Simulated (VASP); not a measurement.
# CrSBr (Pmmn) in VASP: single point with PBEsol+U

Aim: the single point of CrSBr with PBEsol+U.

Program: VASP 6.6.1. These are calculated values, not measurements. Logs are shortened: lines on timing, memory, paths and dates and some standing lists are left out, and cuts for length are marked.

### 1 The cell of the first run

Symmetry: Pmmn, No. 59, orthorhombic system. Conventional cell: a = 3.540 Å, b = 4.755 Å, c = 8.394 Å, α = 90.00°, β = 90.00°, γ = 90.00°. Within 3.4 Å of Br (site symmetry mm2) lie 2 Cr at 2.51 Å and 1 S at 3.40 Å. Cr (site symmetry mm2) has 4 S at 2.39 to 2.42 Å and 2 Br at 2.51 Å within 3.2 Å. Within 3.2 Å of S (site symmetry mm2) lie 4 Cr at 2.39 to 2.42 Å and 4 S at 3.19 Å.

### 2 Single point, PBEsol+U, collinear spin, ferromagnetic start

The input, INCAR:

```
SYSTEM = CrSBr
ALGO = Normal ; EDIFF = 1E-6
ENCUT = 520 ; GGA = PS
ISIF = 2 ; ISMEAR = 0
ISPIN = 2 ; LASPH = .True.
LCHARG = .False. ; LDAU = .True.
LDAUJ = 0 0 0 ; LDAUL = -1 2 -1
LDAUPRINT = 1 ; LDAUTYPE = 2
LDAUU = 0 7 0 ; LMAXMIX = 4
LORBIT = 11 ; LREAL = .False.
LWAVE = .False. ; MAGMOM = 0 0 3 3 0 0
NBANDS = 38 ; NELM = 150
PREC = Accurate ; SIGMA = 0.05
```

The input, KPOINTS:

```
k-points
0
Gamma
  5 4 3
  0 0 0
```

The input, POSCAR:

```
CrSBr
1.0
    3.5404559300      0.0000000000      0.0000000000
    0.0000000000      4.7554715600      0.0000000000
    0.0000000000      0.0000000000      8.3940418400
Br Cr S
2 2 2
Direct
    0.0000000000      0.0000000000      0.6659578600
    0.5000000000      0.5000000000      0.3340421400
    0.5000000000      0.0000000000      0.8787434000
    0.0000000000      0.5000000000      0.1212566000
    0.5000000000      0.5000000000      0.9295014300
    0.0000000000      0.0000000000      0.0704985700
```

Potentials or basis: VASP PAW PBE potentials, release 64 (Br, Cr_pv, S).

The run is started by

```
$ cat potpaw_PBE.64/Br/POTCAR potpaw_PBE.64/Cr_pv/POTCAR potpaw_PBE.64/S/POTCAR > POTCAR
$ mpirun -np 1 vasp_std > vasp.out
```

OUTCAR:

```text
SYSTEM = CrSBr
   EDIFF = 1E-6
   ENCUT = 520
   GGA = PS
   ISIF = 2
   ISMEAR = 0
   ISPIN = 2
   LASPH = .True.
   LORBIT = 11
   LREAL = .False.
   NELM = 150
   PREC = Accurate

 ion  position               nearest neighbor table
   1  0.000  0.000  0.666-   3 2.51   3 2.51
   2  0.500  0.500  0.334-   4 2.51   4 2.51
   3  0.500  0.000  0.879-   6 2.39   6 2.39   5 2.42   5 2.42   1 2.51   1 2.51
   4  0.000  0.500  0.121-   5 2.39   5 2.39   6 2.42   6 2.42   2 2.51   2 2.51
   5  0.500  0.500  0.930-   4 2.39   4 2.39   3 2.42   3 2.42
   6  0.000  0.000  0.070-   3 2.39   3 2.39   4 2.42   4 2.42

  LATTYP: Found a simple orthorhombic cell.
 ALAT       =     3.5404559300
 B/A-ratio  =     1.3431805547
 C/A-ratio  =     2.3708929036

  Lattice vectors:

 A1 = (   3.5404559300,   0.0000000000,   0.0000000000)
 A2 = (   0.0000000000,   4.7554715600,   0.0000000000)
 A3 = (   0.0000000000,   0.0000000000,   8.3940418400)

Analysis of symmetry for initial positions (statically):
=====================================================================
 Subroutine PRICEL returns:
 Original cell was already a primitive cell.

 Routine SETGRP: Setting up the symmetry group for a
 simple orthorhombic supercell.

 Subroutine GETGRP returns: Found  8 space group operations
 (whereof  4 operations were pure point group operations)
 out of a pool of  8 trial point group operations.

The static configuration has the point symmetry C_2v.
 The point group associated with its full space group is D_2h.

Analysis of symmetry for dynamics (positions and initial velocities):
=====================================================================
 Subroutine PRICEL returns:
 Original cell was already a primitive cell.

 Routine SETGRP: Setting up the symmetry group for a
 simple orthorhombic supercell.

 Subroutine GETGRP returns: Found  8 space group operations
 (whereof  4 operations were pure point group operations)
 out of a pool of  8 trial point group operations.

The dynamic configuration has the point symmetry C_2v.
 The point group associated with its full space group is D_2h.

Analysis of structural, dynamic, and magnetic symmetry:
=====================================================================
 Subroutine PRICEL returns:
 Original cell was already a primitive cell.

 Routine SETGRP: Setting up the symmetry group for a
 simple orthorhombic supercell.

 Subroutine GETGRP returns: Found  8 space group operations
 (whereof  4 operations were pure point group operations)
 out of a pool of  8 trial point group operations.

The overall configuration has the point symmetry C_2v.
 The point group associated with its full space group is D_2h.

 Subroutine INISYM returns: Found  8 space group operations
 (whereof  4 operations are pure point group operations),
 and found     1 'primitive' translations

----------------------------------------------------------------------------------------

                                     Primitive cell

  volume of cell :     141.3266

  direct lattice vectors                    reciprocal lattice vectors
     3.540455930  0.000000000  0.000000000     0.282449498  0.000000000  0.000000000
     0.000000000  4.755471560  0.000000000     0.000000000  0.210284088  0.000000000
[... 155 lines left out ...]
  o =  0.1483  v =  0.0000  0.0000  0.0000  0.0000  0.0000  0.0000  0.0000  0.0000 -1.0000  0.0000      0.0000  0.0000  0.0000  0.0000  0.0000  0.0000  0.0000  0.0000  0.0000  0.0000
  o =  0.3588  v =  0.0000  0.0000 -0.5001  0.0000 -0.8660  0.0000  0.0000  0.0000  0.0000  0.0000      0.0000  0.0000  0.0000  0.0000  0.0000  0.0000  0.0000  0.0000  0.0000  0.0000
  o =  0.4487  v =  0.0000  0.0000  0.0000  1.0000  0.0000  0.0000  0.0000  0.0000  0.0000  0.0000      0.0000  0.0000  0.0000  0.0000  0.0000  0.0000  0.0000  0.0000  0.0000  0.0000
  o =  0.9383  v =  0.0000  1.0000  0.0000  0.0000  0.0000  0.0000  0.0000  0.0000  0.0000  0.0000      0.0000  0.0000  0.0000  0.0000  0.0000  0.0000  0.0000  0.0000  0.0000  0.0000
  o =  0.9393  v =  1.0000  0.0000  0.0000  0.0000  0.0000  0.0000  0.0000  0.0000  0.0000  0.0000      0.0000  0.0000  0.0000  0.0000  0.0000  0.0000  0.0000  0.0000  0.0000  0.0000
  o =  0.9397  v =  0.0000  0.0000 -0.8660  0.0000  0.5001  0.0000  0.0000  0.0000  0.0000  0.0000      0.0000  0.0000  0.0000  0.0000  0.0000  0.0000  0.0000  0.0000  0.0000  0.0000

atom =   4  type =  2  l = 2

 onsite density matrix

spin component  1

  0.9393  0.0000  0.0000  0.0000  0.0000
  0.0000  0.9383  0.0000  0.0000  0.0000
  0.0000  0.0000  0.7944  0.0000 -0.2516
  0.0000  0.0000  0.0000  0.4487  0.0000
  0.0000  0.0000 -0.2516  0.0000  0.5041

spin component  2

  0.0251  0.0000  0.0000  0.0000  0.0000
  0.0000  0.0263  0.0000  0.0000  0.0000
  0.0000  0.0000  0.0513  0.0000  0.0507
  0.0000  0.0000  0.0000  0.1483  0.0000
  0.0000  0.0000  0.0507  0.0000  0.1199

 occupancies and eigenvectors

  o =  0.0243  v =  0.0000  0.0000  0.0000  0.0000  0.0000  0.0000  0.0000 -0.8832  0.0000  0.4690      0.0000  0.0000  0.0000  0.0000  0.0000  0.0000  0.0000  0.0000  0.0000  0.0000
  o =  0.0251  v =  0.0000  0.0000  0.0000  0.0000  0.0000  1.0000  0.0000  0.0000  0.0000  0.0000      0.0000  0.0000  0.0000  0.0000  0.0000  0.0000  0.0000  0.0000  0.0000  0.0000
  o =  0.0263  v =  0.0000  0.0000  0.0000  0.0000  0.0000  0.0000  1.0000  0.0000  0.0000  0.0000      0.0000  0.0000  0.0000  0.0000  0.0000  0.0000  0.0000  0.0000  0.0000  0.0000
  o =  0.1468  v =  0.0000  0.0000  0.0000  0.0000  0.0000  0.0000  0.0000 -0.4690  0.0000 -0.8832      0.0000  0.0000  0.0000  0.0000  0.0000  0.0000  0.0000  0.0000  0.0000  0.0000
  o =  0.1483  v =  0.0000  0.0000  0.0000  0.0000  0.0000  0.0000  0.0000  0.0000 -1.0000  0.0000      0.0000  0.0000  0.0000  0.0000  0.0000  0.0000  0.0000  0.0000  0.0000  0.0000
  o =  0.3588  v =  0.0000  0.0000 -0.5001  0.0000 -0.8660  0.0000  0.0000  0.0000  0.0000  0.0000      0.0000  0.0000  0.0000  0.0000  0.0000  0.0000  0.0000  0.0000  0.0000  0.0000
  o =  0.4487  v =  0.0000  0.0000  0.0000  1.0000  0.0000  0.0000  0.0000  0.0000  0.0000  0.0000      0.0000  0.0000  0.0000  0.0000  0.0000  0.0000  0.0000  0.0000  0.0000  0.0000
  o =  0.9383  v =  0.0000  1.0000  0.0000  0.0000  0.0000  0.0000  0.0000  0.0000  0.0000  0.0000      0.0000  0.0000  0.0000  0.0000  0.0000  0.0000  0.0000  0.0000  0.0000  0.0000
  o =  0.9393  v =  1.0000  0.0000  0.0000  0.0000  0.0000  0.0000  0.0000  0.0000  0.0000  0.0000      0.0000  0.0000  0.0000  0.0000  0.0000  0.0000  0.0000  0.0000  0.0000  0.0000
  o =  0.9397  v =  0.0000  0.0000 -0.8660  0.0000  0.5001  0.0000  0.0000  0.0000  0.0000  0.0000      0.0000  0.0000  0.0000  0.0000  0.0000  0.0000  0.0000  0.0000  0.0000  0.0000

 number of electron      49.9999988 magnetization       6.0000013

 Free energy of the ion-electron system (eV)
  ---------------------------------------------------
  ext. energy  EPLUGINS =         0.00000000
  ---------------------------------------------------
  free energy    TOTEN  =       -29.34818140 eV

  energy without entropy =      -29.34818140  energy(sigma->0) =      -29.34818140

 E-fermi :   2.7026     XC(G=0):  -9.1650

 val. band max:        2.4553641940   @ k =   0.0000   0.0000   0.0000
 cond. band min:       3.4327768258   @ k =   0.4000   0.0000   0.0000
 fundamental gap:      0.9774126318
 Fermi energy:         2.7026331838

 spin component 1

 k-point     1 :       0.0000    0.0000    0.0000
  band No.  band energies     occupation
      1     -41.9291      1.00000
      2     -41.9191      1.00000
      3     -41.8529      1.00000
      4     -41.8455      1.00000
      5     -41.8380      1.00000
      6     -41.8333      1.00000
[... 709 lines left out ...]
     36       9.0699      0.00000
     37       9.6500      0.00000
 Fermi energy:         2.7026331838

 spin component 2

 k-point     1 :       0.0000    0.0000    0.0000
  band No.  band energies     occupation
      1     -38.6906      1.00000
      2     -38.6782      1.00000
      3     -38.5324      1.00000
      4     -38.5229      1.00000
      5     -38.5211      1.00000
      6     -38.5152      1.00000
[... 709 lines left out ...]
     36      10.6777      0.00000
     37      11.1957      0.00000
 [bands above 37 left out]

------------------------ aborting loop because EDIFF is reached ----------------------------------------

  FORCE on cell =-STRESS in cart. coord.  units (eV):
  Direction    XX          YY          ZZ          XY          YZ          ZX
  --------------------------------------------------------------------------------------
  -------------------------------------------------------------------------------------
  Total        2.6928523      3.0087498      2.5861188      0.0000000      0.0000000      0.0000000
  in kB       30.5280602     34.1092956     29.3180539      0.0000000      0.0000000      0.0000000
  external PRESSURE =      31.3184699 kB  Pullay stress =       0.0000000 kB

 VOLUME and BASIS-vectors are now :
 -----------------------------------------------------------------------------
  energy-cutoff  :      520.00
  volume of cell :      141.33
      direct lattice vectors                 reciprocal lattice vectors
     3.540455930  0.000000000  0.000000000     0.282449498  0.000000000  0.000000000
     0.000000000  4.755471560  0.000000000     0.000000000  0.210284088  0.000000000
     0.000000000  0.000000000  8.394041840     0.000000000  0.000000000  0.119132120

 POSITION                                       TOTAL-FORCE (eV/Angst)
 -----------------------------------------------------------------------------------
      0.00000      0.00000      5.59008         0.000000      0.000000     -0.253922
      1.77023      2.37774      2.80396         0.000000      0.000000      0.253922
      1.77023      0.00000      7.37621         0.000000      0.000000     -0.319654
      0.00000      2.37774      1.01783         0.000000      0.000000      0.319654
      1.77023      2.37774      7.80227         0.000000      0.000000     -0.462332
      0.00000      0.00000      0.59177         0.000000      0.000000      0.462332
 -----------------------------------------------------------------------------------
    total drift:                                0.000000      0.000000      0.000000

  FREE ENERGIE OF THE ION-ELECTRON SYSTEM (eV)
  ---------------------------------------------------
  free  energy   TOTEN  =       -29.3481814041 eV

  energy  without entropy=      -29.3481814041  energy(sigma->0) =      -29.34818140

 total charge

# of ion       s       p       d       tot
------------------------------------------
    1        1.606   3.245   0.018   4.870
    2        1.606   3.245   0.018   4.870
    3        0.285   6.286   3.972  10.543
    4        0.285   6.286   3.972  10.543
    5        1.323   2.440   0.000   3.764
    6        1.323   2.440   0.000   3.764
--------------------------------------------------
tot          6.430  23.943   7.980  38.353

 magnetization (x)

# of ion       s       p       d       tot
------------------------------------------
    1       -0.003  -0.097   0.004  -0.096
    2       -0.003  -0.097   0.004  -0.096
    3        0.036   0.040   3.244   3.320
    4        0.036   0.040   3.244   3.320
    5       -0.017  -0.226   0.000  -0.243
    6       -0.017  -0.226   0.000  -0.243
--------------------------------------------------
tot          0.033  -0.566   6.496   5.962
```

Wall time 12 min (1 thread of AMD EPYC, shared host); peak memory 0.34 GiB.

What came out:

* Free energy: -29.3482 eV
* Pressure: 3.1 GPa
* Largest force: 0.462 eV/Å
* Band gap on the k mesh: 0.98 eV (least direct gap 1.05 eV)
* Net moment: 6.00 μB per cell
* Site moments: Br -0.10; Cr +3.32; S -0.24 μB
* Valence electrons inside the program's atomic spheres: Br 4.87; Cr 10.54; S 3.76

Forces in eV/Å, atoms in the order of the input:
```
Br   0.000  0.000 -0.254
Br   0.000  0.000  0.254
Cr   0.000  0.000 -0.320
Cr   0.000  0.000  0.320
S    0.000  0.000 -0.462
S    0.000  0.000  0.462
```

Eigenvalues of the final occupation matrices:
| site | spin | trace | eigenvalues |
| --- | --- | --- | --- |
| site 3 d | 1 | 3.62 | 0.36 0.45 0.94 0.94 0.94 |
| site 3 d | 2 | 0.37 | 0.02 0.03 0.03 0.15 0.15 |
| site 4 d | 1 | 3.62 | 0.36 0.45 0.94 0.94 0.94 |
| site 4 d | 2 | 0.37 | 0.02 0.03 0.03 0.15 0.15 |

Caveat: the cell stands under pressure; the PAW data sets were made with another functional, which shifts forces and pressure a little; an odd mesh through Γ misses points on the zone boundary, where band edges can lie; only a ferromagnetic start was run, and an antiferromagnetic order may lie lower in energy.
